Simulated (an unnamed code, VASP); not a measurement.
# AlP: VASP beside the unnamed code

One calculation is typed for both programs; each brings its own data sets. How far apart do they land? The cell is taken from a series of runs on this material, whose earlier steps may have relaxed, scaled, displaced or heated it; both programs get it as it stands.

Program: the unnamed code. Level of theory: plane waves, with VASP 6.6.1 beside it; LDA. Results are calculated unless marked as measured.

## (1) Starting point

The structure is cubic, space group F-43m (No. 216). Conventional cell: a = 5.461 Å, b = 5.461 Å, c = 5.461 Å, α = 90.00°, β = 90.00°, γ = 90.00°. Nearest to Al lie 4 P at 2.36 Å. Nearest to P lie 4 Al at 2.36 Å. Farther neighbours are not listed.

Coordinates:

```xyz
2
Lattice="0.0000 2.7305 2.7305 2.7305 0.0000 2.7305 2.7305 2.7305 0.0000" Properties=species:S:1:pos:R:3 pbc="T T T"
Al    0.0000    0.0000    0.0000
P     1.3652    1.3652    1.3652
```

## (2) VASP: zone-centre phonons, LDA

Second derivatives magnify differences that forces hide, and they need a tight electronic threshold.

Lines of VASP's logs that name or quote its potential files are left out.

INCAR

```
SYSTEM = AlP
PREC = Accurate
ENCUT = 500
EDIFF = 1E-08
NELM = 120
ISMEAR = 0
SIGMA = 0.01
LREAL = .FALSE.
ALGO = Normal
GGA = CA
NBANDS = 10
LORBIT = 11
LWAVE = .FALSE.
LCHARG = .FALSE.
ISIF = 2
IBRION = 8
LEPSILON = .TRUE.
LASPH = .TRUE.
GGA_COMPAT = .FALSE.
EFERMI = MIDGAP
KPAR = 2
```

POSCAR

```
AlP
1.0
    0.0000000000      2.7304955908      2.7304955908
    2.7304955908      0.0000000000      2.7304955908
    2.7304955908      2.7304955908      0.0000000000
Al P
1 1
Direct
    0.0000000000      0.0000000000      0.0000000000
    0.2500000000      0.2500000000      0.2500000000
```

KPOINTS

```
Automatic mesh
0
Gamma
8 8 8
0 0 0
```

Potentials, in the order of the species: Al and P (LDA family, release 64).

Command:

```console
$ mpirun -np 2 vasp_std
```

Numbers of over 12 decimals in the logs are rounded to 6 here.

Output:

```text
[banner, memory and clock lines left out]
running    2 mpi-ranks, on    1 nodes
 distrk:  each k-point on    1 cores,    2 groups
 distr:  one band on    1 cores,    1 groups

 POSCAR found type information on POSCAR AlP
 POSCAR found :  2 types and       2 ions
 LDA part: xc-table for (Slater(with rela. corr.)+CA(PZ))
 , standard interpolation
 POSCAR, INCAR and KPOINTS ok, starting setup
 FFT: planning ... GRIDC
 FFT: planning ... GRID_SOFT
 FFT: planning ... GRID
 WAVECAR not read
 entering main loop
       N       E                     dE             d eps       ncg     rms          rms(c)
DAV:   1     0.962086972298E+01    0.96209E+01   -0.29927E+03   604   0.581E+02
DAV:   2    -0.111387813638E+02   -0.20760E+02   -0.19965E+02   800   0.921E+01
DAV:   3    -0.118355019707E+02   -0.69672E+00   -0.69591E+00   712   0.169E+01
DAV:   4    -0.118406702961E+02   -0.51683E-02   -0.51679E-02   730   0.177E+00
DAV:   5    -0.118407369326E+02   -0.66637E-04   -0.66636E-04   700   0.186E-01    0.463E+00
DAV:   6    -0.114790839792E+02    0.36165E+00   -0.73367E-01   648   0.335E+00    0.288E+00
DAV:   7    -0.114153389188E+02    0.63745E-01   -0.22628E-01   736   0.200E+00    0.144E+00
DAV:   8    -0.114101865048E+02    0.51524E-02   -0.17569E-02   626   0.652E-01    0.192E-01
DAV:   9    -0.114100245553E+02    0.16195E-03   -0.11876E-03   634   0.186E-01    0.606E-02
DAV:  10    -0.114100396609E+02   -0.15106E-04   -0.42650E-05   686   0.368E-02    0.166E-02
DAV:  11    -0.114100416022E+02   -0.19413E-05   -0.41233E-06   690   0.118E-02    0.117E-02
DAV:  12    -0.114100414128E+02    0.18938E-06   -0.13319E-06   636   0.498E-03    0.236E-03
DAV:  13    -0.114100414036E+02    0.92106E-08   -0.54228E-08   668   0.131E-03
   1 F= -.11410041E+02 E0= -.11410041E+02  d E =0.000000E+00
 Linear response reoptimize wavefunctions to high precision
DAV:   1    -0.114100414026E+02    0.98515E-09   -0.38727E-09   654   0.332E-04
DAV:   2    -0.114100414027E+02   -0.37232E-10   -0.40277E-11   346   0.468E-05
 Linear response G [H, r] |phi>, progress :
  Direction:   1
       N       E                     dE             d eps       ncg     rms
RMM:   1    -0.451985701173E+02   -0.45199E+02   -0.42793E+01  1486   0.438E+01
RMM:   2    -0.325606434696E+02    0.12638E+02   -0.42043E+00   957   0.121E+01
RMM:   3    -0.325368478005E+02    0.23796E-01   -0.10076E-01   967   0.207E+00
RMM:   4    -0.325373083018E+02   -0.46050E-03   -0.76548E-04  1005   0.326E-01
RMM:   5    -0.325374362528E+02   -0.12795E-03    0.18535E-04  1003   0.567E-02
RMM:   6    -0.325374599907E+02   -0.23738E-04    0.34096E-05  1037   0.113E-02
RMM:   7    -0.325374629778E+02   -0.29871E-05    0.16364E-05  1029   0.228E-03
RMM:   8    -0.325374634950E+02   -0.51726E-06    0.41407E-06  1069   0.585E-04
RMM:   9    -0.325374635457E+02   -0.50674E-07   -0.12765E-06   828   0.221E-04
RMM:  10    -0.325374635375E+02    0.81736E-08    0.78273E-08   656   0.150E-04
 Linear response G [H, r] |phi>, progress :
  Direction:   2
       N       E                     dE             d eps       ncg     rms
RMM:   1    -0.436670014433E+02   -0.43667E+02   -0.59222E+01  1461   0.423E+01
RMM:   2    -0.333779196638E+02    0.10289E+02   -0.32738E+00   965   0.114E+01
RMM:   3    -0.333839631703E+02   -0.60435E-02   -0.74323E-02   964   0.189E+00
RMM:   4    -0.333849370022E+02   -0.97383E-03   -0.55682E-04  1001   0.304E-01
RMM:   5    -0.333850571571E+02   -0.12015E-03    0.18652E-04  1002   0.535E-02
RMM:   6    -0.333850801751E+02   -0.23018E-04    0.30985E-05  1045   0.106E-02
RMM:   7    -0.333850830594E+02   -0.28843E-05    0.54377E-06  1031   0.216E-03
RMM:   8    -0.333850835623E+02   -0.50287E-06    0.35428E-06  1066   0.547E-04
RMM:   9    -0.333850837254E+02   -0.16308E-06    0.41289E-07   823   0.201E-04
RMM:  10    -0.333850837279E+02   -0.25267E-08    0.52932E-07   650   0.136E-04
RMM:  11    -0.333850837291E+02   -0.12189E-08    0.19470E-07   507   0.123E-04
RMM:  12    -0.333850837278E+02    0.13015E-08   -0.59510E-06   451   0.122E-04
RMM:  13    -0.333850837279E+02   -0.11192E-09   -0.15876E-06   366   0.122E-04
RMM:  14    -0.333850837284E+02   -0.48293E-09   -0.13236E-06   310   0.122E-04
 Linear response G [H, r] |phi>, progress :
  Direction:   3
       N       E                     dE             d eps       ncg     rms
RMM:   1    -0.241056654597E+02   -0.24106E+02    0.14035E+02  1399   0.415E+01
RMM:   2    -0.206129013511E+02    0.34928E+01   -0.38193E+00   938   0.110E+01
RMM:   3    -0.205701905815E+02    0.42711E-01   -0.12886E-01   945   0.204E+00
RMM:   4    -0.205690964391E+02    0.10941E-02   -0.24047E-03   988   0.330E-01
RMM:   5    -0.205691197584E+02   -0.23319E-04   -0.97366E-05   993   0.596E-02
RMM:   6    -0.205691210473E+02   -0.12889E-05   -0.52603E-06  1024   0.124E-02
RMM:   7    -0.205691210971E+02   -0.49781E-07   -0.14312E-06  1028   0.255E-03
RMM:   8    -0.205691210964E+02    0.61329E-09   -0.12352E-06  1017   0.677E-04
RMM:   9    -0.205691211158E+02   -0.19396E-07    0.61544E-06   865   0.253E-04
RMM:  10    -0.205691211137E+02    0.21096E-08   -0.10047E-05   711   0.167E-04
RMM:  11    -0.205691211138E+02   -0.18751E-10    0.27733E-06   534   0.150E-04
RMM:  12    -0.205691211135E+02    0.29146E-09    0.19639E-07   428   0.149E-04
RMM:  13    -0.205691211142E+02   -0.76512E-09    0.68279E-07   341   0.149E-04
[...]
RMM:   5    -0.917030203439E+00   -0.14542E-01   -0.10722E-03  3112   0.198E-01    0.504E-02
RMM:   6    -0.917294169644E+00   -0.26397E-03   -0.29136E-05  3215   0.338E-02    0.286E-02
RMM:   7    -0.917750300224E+00   -0.45613E-03   -0.24146E-06  3226   0.975E-03    0.162E-03
RMM:   8    -0.917779272828E+00   -0.28973E-04   -0.21470E-07  3326   0.221E-03    0.428E-04
RMM:   9    -0.917783471860E+00   -0.41990E-05    0.30746E-08  3306   0.631E-04    0.311E-04
RMM:  10    -0.917784361579E+00   -0.88972E-06    0.42246E-07  3069   0.122E-04    0.972E-05
RMM:  11    -0.917784139852E+00    0.22173E-06   -0.11056E-07  2332   0.515E-05    0.612E-06
 change of polarisation eV/A/(eV/A) component  1 :     1.714     0.543     0.304
 dielectric tensor                  component  1 :     8.617     2.413     1.349
 Linear response to external field, progress :
  Direction:   2
       N       E                     dE             d eps       ncg     rms          rms(c)
RMM:   1    -0.916554313291E+00   -0.91655E+00   -0.38796E+00  4327   0.333E+00
RMM:   2    -0.946508353407E+00   -0.29954E-01   -0.14216E-02  3116   0.679E-01    0.147E+00
RMM:   3    -0.886092170320E+00    0.60416E-01   -0.42777E-02  3062   0.897E-01    0.757E-01
RMM:   4    -0.902488527409E+00   -0.16396E-01   -0.26871E-02  3137   0.745E-01    0.202E-01
RMM:   5    -0.917030895375E+00   -0.14542E-01   -0.10724E-03  3111   0.198E-01    0.504E-02
RMM:   6    -0.917294633945E+00   -0.26374E-03   -0.29143E-05  3220   0.339E-02    0.286E-02
RMM:   7    -0.917750472073E+00   -0.45584E-03   -0.24016E-06  3226   0.974E-03    0.162E-03
RMM:   8    -0.917779462035E+00   -0.28990E-04   -0.23303E-07  3330   0.220E-03    0.429E-04
RMM:   9    -0.917783684982E+00   -0.42229E-05   -0.76470E-08  3314   0.631E-04    0.311E-04
RMM:  10    -0.917784567780E+00   -0.88280E-06   -0.15795E-07  3061   0.122E-04    0.964E-05
RMM:  11    -0.917784342339E+00    0.22544E-06    0.54601E-08  2339   0.514E-05    0.646E-06
 change of polarisation eV/A/(eV/A) component  2 :     0.517     1.714     0.292
 dielectric tensor                  component  2 :     2.299     8.617     1.300
 Linear response to external field, progress :
  Direction:   3
       N       E                     dE             d eps       ncg     rms          rms(c)
RMM:   1    -0.916517411741E+00   -0.91652E+00   -0.38792E+00  4325   0.333E+00
RMM:   2    -0.946508491620E+00   -0.29991E-01   -0.14216E-02  3115   0.679E-01    0.147E+00
RMM:   3    -0.886092272615E+00    0.60416E-01   -0.42789E-02  3059   0.898E-01    0.757E-01
RMM:   4    -0.902488629385E+00   -0.16396E-01   -0.26878E-02  3136   0.745E-01    0.202E-01
RMM:   5    -0.917031675923E+00   -0.14543E-01   -0.10725E-03  3111   0.198E-01    0.504E-02
RMM:   6    -0.917294323434E+00   -0.26265E-03   -0.29077E-05  3221   0.339E-02    0.286E-02
RMM:   7    -0.917750366444E+00   -0.45604E-03   -0.24003E-06  3224   0.976E-03    0.162E-03
RMM:   8    -0.917779443513E+00   -0.29077E-04   -0.21987E-07  3324   0.221E-03    0.428E-04
RMM:   9    -0.917783661173E+00   -0.42177E-05   -0.12790E-09  3311   0.632E-04    0.312E-04
RMM:  10    -0.917784548364E+00   -0.88719E-06    0.25264E-07  3067   0.122E-04    0.969E-05
RMM:  11    -0.917784324634E+00    0.22373E-06   -0.15965E-08  2345   0.514E-05    0.642E-06
 change of polarisation eV/A/(eV/A) component  3 :     0.412     0.435     1.714
 dielectric tensor                  component  3 :     1.829     1.934     8.617
 Linear response DOF=           2
 Linear response progress:
  Degree of freedom:   1/  2
       N       E                     dE             d eps       ncg     rms          rms(c)
RMM:   1    -0.704317012509E-02   -0.70432E-02   -0.30191E-04  4491   0.569E-01
RMM:   2    -0.590466221898E-02    0.11385E-02   -0.39031E-04  2961   0.134E-01    0.674E-02
RMM:   3    -0.584272946413E-02    0.61933E-04   -0.13527E-05  3118   0.288E-02    0.397E-02
RMM:   4    -0.583238208346E-02    0.10347E-04   -0.28583E-06  3023   0.262E-02    0.591E-03
RMM:   5    -0.582434854661E-02    0.80335E-05   -0.28775E-06  3181   0.615E-03    0.890E-04
RMM:   6    -0.582219502775E-02    0.21535E-05    0.58828E-07  3217   0.105E-03    0.402E-04
RMM:   7    -0.582071148574E-02    0.14835E-05    0.79365E-07  3202   0.375E-04    0.746E-05
RMM:   8    -0.582077566104E-02   -0.64175E-07    0.58920E-08  3262   0.737E-05    0.296E-05
RMM:   9    -0.582076466019E-02    0.11001E-07    0.14974E-07  3290   0.248E-05    0.289E-06
RMM:  10    -0.582076522840E-02   -0.56821E-09    0.10566E-07  3384   0.565E-06    0.148E-06
RMM:  11    -0.582076147227E-02    0.37561E-08    0.11425E-07  2529   0.260E-06    0.237E-07
RMM:  12    -0.582076256079E-02   -0.10885E-08    0.10459E-07  1403   0.212E-06    0.647E-08
 first order change of Fermi-energy  -0.92055E+00
 force on displaced ion       1 direction 1 :  -9.932   0.000   0.000
 Born effective charge ion    1 direction 1 :   2.213   0.000   0.000
 Linear response progress:
  Degree of freedom:   2/  2
       N       E                     dE             d eps       ncg     rms          rms(c)
RMM:   1    -0.500605523537E-01   -0.50061E-01    0.40677E-02  4424   0.148E+00
RMM:   2    -0.489519605766E-01    0.11086E-02   -0.64410E-04  2960   0.211E-01    0.114E-01
RMM:   3    -0.492337347448E-01   -0.28177E-03   -0.89590E-05  3026   0.578E-02    0.604E-02
RMM:   4    -0.496826524991E-01   -0.44892E-03   -0.75897E-05  3038   0.440E-02    0.138E-02
RMM:   5    -0.496751112784E-01    0.75412E-05    0.17680E-06  3157   0.134E-02    0.588E-03
RMM:   6    -0.496765453495E-01   -0.14341E-05    0.68371E-07  3236   0.185E-03    0.500E-03
RMM:   7    -0.496799198606E-01   -0.33745E-05    0.24407E-07  3186   0.105E-03    0.731E-04
RMM:   8    -0.496791863906E-01    0.73347E-06    0.29244E-07  3280   0.199E-04    0.120E-04
RMM:   9    -0.496789105682E-01    0.27582E-06    0.32943E-07  3245   0.663E-05    0.120E-05
RMM:  10    -0.496789463572E-01   -0.35789E-07    0.27406E-07  3402   0.154E-05    0.968E-06
RMM:  11    -0.496789767922E-01   -0.30435E-07    0.18124E-07  3306   0.891E-06    0.128E-06
RMM:  12    -0.496789742640E-01    0.25282E-08    0.17324E-07  2316   0.625E-06    0.280E-07
RMM:  13    -0.496789745781E-01   -0.31409E-09    0.15488E-07  1195   0.585E-06    0.652E-08
 first order change of Fermi-energy   0.92089E+00
 force on displaced ion       2 direction 1 :  -9.936  -0.000  -0.000
 Born effective charge ion    2 direction 1 :  -2.269   0.000   0.000
 Born effective charges drift removed
 Linear response finished
```

Parts of OUTCAR (step 2):

```text
ion  position               nearest neighbor table
   1  0.000  0.000  0.000-   2 2.36   2 2.36   2 2.36   2 2.36
   2  0.250  0.250  0.250-   1 2.36   1 2.36   1 2.36   1 2.36

  LATTYP: Found a face centered cubic cell.
 ALAT       =     5.4609911816

 Subroutine GETGRP returns: Found 24 space group operations
 (whereof 24 operations were pure point group operations)

The static configuration has the point symmetry T_d .

 Found     29 irreducible k-points:

   k-points           NKPTS =     29   k-points in BZ     NKDIM =     29   number of bands    NBANDS=     10

   dimension x,y,z NGX =    28 NGY =   28 NGZ =   28
   dimension x,y,z NGXF=    56 NGYF=   56 NGZF=   56

   ENCUT  =  500.0 eV  36.75 Ry    6.06 a.u.   7.04  7.04  7.04*2*pi/ulx,y,z

   NELECT =       8.0000    total number of electrons

 k-points in reciprocal lattice and weights: Automatic mesh
   0.00000000  0.00000000  0.00000000       0.002
   0.12500000  0.00000000  0.00000000       0.016
   0.25000000  0.00000000  0.00000000       0.016
   0.37500000  0.00000000  0.00000000       0.016
   0.50000000  0.00000000  0.00000000       0.008
   0.12500000  0.12500000  0.00000000       0.012
   0.25000000  0.12500000  0.00000000       0.047
   0.37500000  0.12500000  0.00000000       0.047
   0.50000000  0.12500000  0.00000000       0.047
[...]
-0.37500000  0.50000000  0.12500000       0.023
  -0.25000000  0.50000000  0.25000000       0.012

 average (electrostatic) potential at core
       1 -73.2890       2 -83.7695

  Total       -0.3195267     -0.3195267     -0.3195267     -0.0000000      0.0000000     -0.0000000
  in kB      -12.5737068    -12.5737068    -12.5737068     -0.0000000      0.0000000     -0.0000000
  external PRESSURE =     -12.5737068 kB  Pullay stress =       0.0000000 kB

  energy-cutoff  :      500.00
  volume of cell :       40.71
      direct lattice vectors                 reciprocal lattice vectors
     0.000000000  2.730495591  2.730495591    -0.183116941  0.183116941  0.183116941
     2.730495591  0.000000000  2.730495591     0.183116941 -0.183116941  0.183116941
     2.730495591  2.730495591  0.000000000     0.183116941  0.183116941 -0.183116941

 POSITION                                       TOTAL-FORCE (eV/Angst)
 -----------------------------------------------------------------------------------
      0.00000      0.00000      0.00000        -0.000000     -0.000000     -0.000000
      1.36525      1.36525      1.36525         0.000000      0.000000      0.000000
 -----------------------------------------------------------------------------------
    total drift:                               -0.000000     -0.000000      0.000000

 MACROSCOPIC STATIC DIELECTRIC TENSOR (including local field effects in DFT)
 ------------------------------------------------------
           8.616815     0.000000     0.000000
           0.000000     8.616815     0.000000
           0.000000    -0.000000     8.616815
 ------------------------------------------------------

 PIEZOELECTRIC TENSOR (including local field effects)  for field in x, y, z        (C/m^2)
          XX          YY          ZZ          XY          YZ          ZX
  --------------------------------------------------------------------------------
  x     0.00000     0.00000     0.00000     0.00000    -0.68128    -0.00000
  y    -0.00000     0.00000    -0.00000    -0.00000     0.00000    -0.68128
  z    -0.00000    -0.00000     0.00000    -0.68128    -0.00000    -0.00000

 BORN EFFECTIVE CHARGES (including local field effects) (in |e|, cummulative output)
 ---------------------------------------------------------------------------------
 ion    1
    1     2.23977     0.00000     0.00000
    2     0.00000     2.23977     0.00000
    3     0.00000     0.00000     2.23977
 ion    2
    1    -2.23977     0.00000     0.00000
    2    -0.00000    -2.23977    -0.00000
    3     0.00000     0.00000    -2.23977

 Eigenvectors and eigenvalues of the dynamical matrix
 ----------------------------------------------------

   1 f  =   12.975546 THz    81.527759 2PiTHz  432.817622 cm-1    53.662522 meV
             X         Y         Z           dx          dy          dz
      0.000000  0.000000  0.000000     0.000000    0.730990    0.000000
      1.365248  1.365248  1.365248     0.000000   -0.682388    0.000000

   2 f  =   12.975546 THz    81.527759 2PiTHz  432.817622 cm-1    53.662522 meV
             X         Y         Z           dx          dy          dz
      0.000000  0.000000  0.000000     0.730990    0.000000    0.000000
      1.365248  1.365248  1.365248    -0.682388    0.000000    0.000000

   3 f  =   12.975546 THz    81.527759 2PiTHz  432.817622 cm-1    53.662522 meV
             X         Y         Z           dx          dy          dz
      0.000000  0.000000  0.000000     0.000000    0.000000    0.730990
      1.365248  1.365248  1.365248     0.000000    0.000000   -0.682388

   4 f/i=    0.001330 THz     0.008358 2PiTHz    0.044372 cm-1     0.005501 meV
             X         Y         Z           dx          dy          dz
      0.000000  0.000000  0.000000    -0.682388    0.000000    0.000000
      1.365248  1.365248  1.365248    -0.730990    0.000000    0.000000

   5 f/i=    0.001330 THz     0.008358 2PiTHz    0.044372 cm-1     0.005501 meV
             X         Y         Z           dx          dy          dz
      0.000000  0.000000  0.000000     0.000000   -0.682388    0.000000
      1.365248  1.365248  1.365248     0.000000   -0.730990    0.000000

   6 f/i=    0.001330 THz     0.008358 2PiTHz    0.044372 cm-1     0.005501 meV
             X         Y         Z           dx          dy          dz
      0.000000  0.000000  0.000000     0.000000    0.000000   -0.682388
      1.365248  1.365248  1.365248     0.000000    0.000000   -0.730990

 MACROSCOPIC STATIC DIELECTRIC TENSOR IONIC CONTRIBUTION
 ------------------------------------------------------
           2.244388     0.000000     0.000000
           0.000000     2.244388     0.000000
           0.000000     0.000000     2.244388
 ------------------------------------------------------

 ELASTIC MODULI CONTR FROM IONIC RELAXATION (kBar)
 Direction    XX          YY          ZZ          XY          YZ          ZX
 --------------------------------------------------------------------------------
 XX          -0.0000     -0.0000     -0.0000     -0.0000      0.0000      0.0000
 YY          -0.0000     -0.0000     -0.0000     -0.0000     -0.0000      0.0000
 ZZ          -0.0000     -0.0000     -0.0000      0.0000     -0.0000      0.0000
 XY          -0.0000     -0.0000      0.0000   -242.1466      0.0000      0.0000
 YZ           0.0000     -0.0000     -0.0000      0.0000   -242.1466      0.0000
 ZX           0.0000      0.0000      0.0000      0.0000      0.0000   -242.1466
 --------------------------------------------------------------------------------

 PIEZOELECTRIC TENSOR IONIC CONTR  for field in x, y, z        (C/m^2)
          XX          YY          ZZ          XY          YZ          ZX
  --------------------------------------------------------------------------------
  x     0.00000     0.00000     0.00000     0.00000     0.69368     0.00000
  y    -0.00000     0.00000    -0.00000     0.00000     0.00000     0.69368
  z     0.00000     0.00000     0.00000     0.69368     0.00000     0.00000
```

Energies printed during the response cycles are not total energies of the cell.

(Part 1 of 2 ends here.)

[Lines on the potential files, build, host, timing and source positions are cut from VASP's logs without a mark.]

[Logs are printed without paths, hosts, clocks, repeated set-up lines and the standing remarks that a program may print on its own settings, such as how far it seeks lower states.]

[Hosts, paths, dates, database ids (printed as entryN), source tags and the programs' standing remarks are cut or masked in the printed files.]

[VASP runs that did not converge can be left out without a line of their own.]
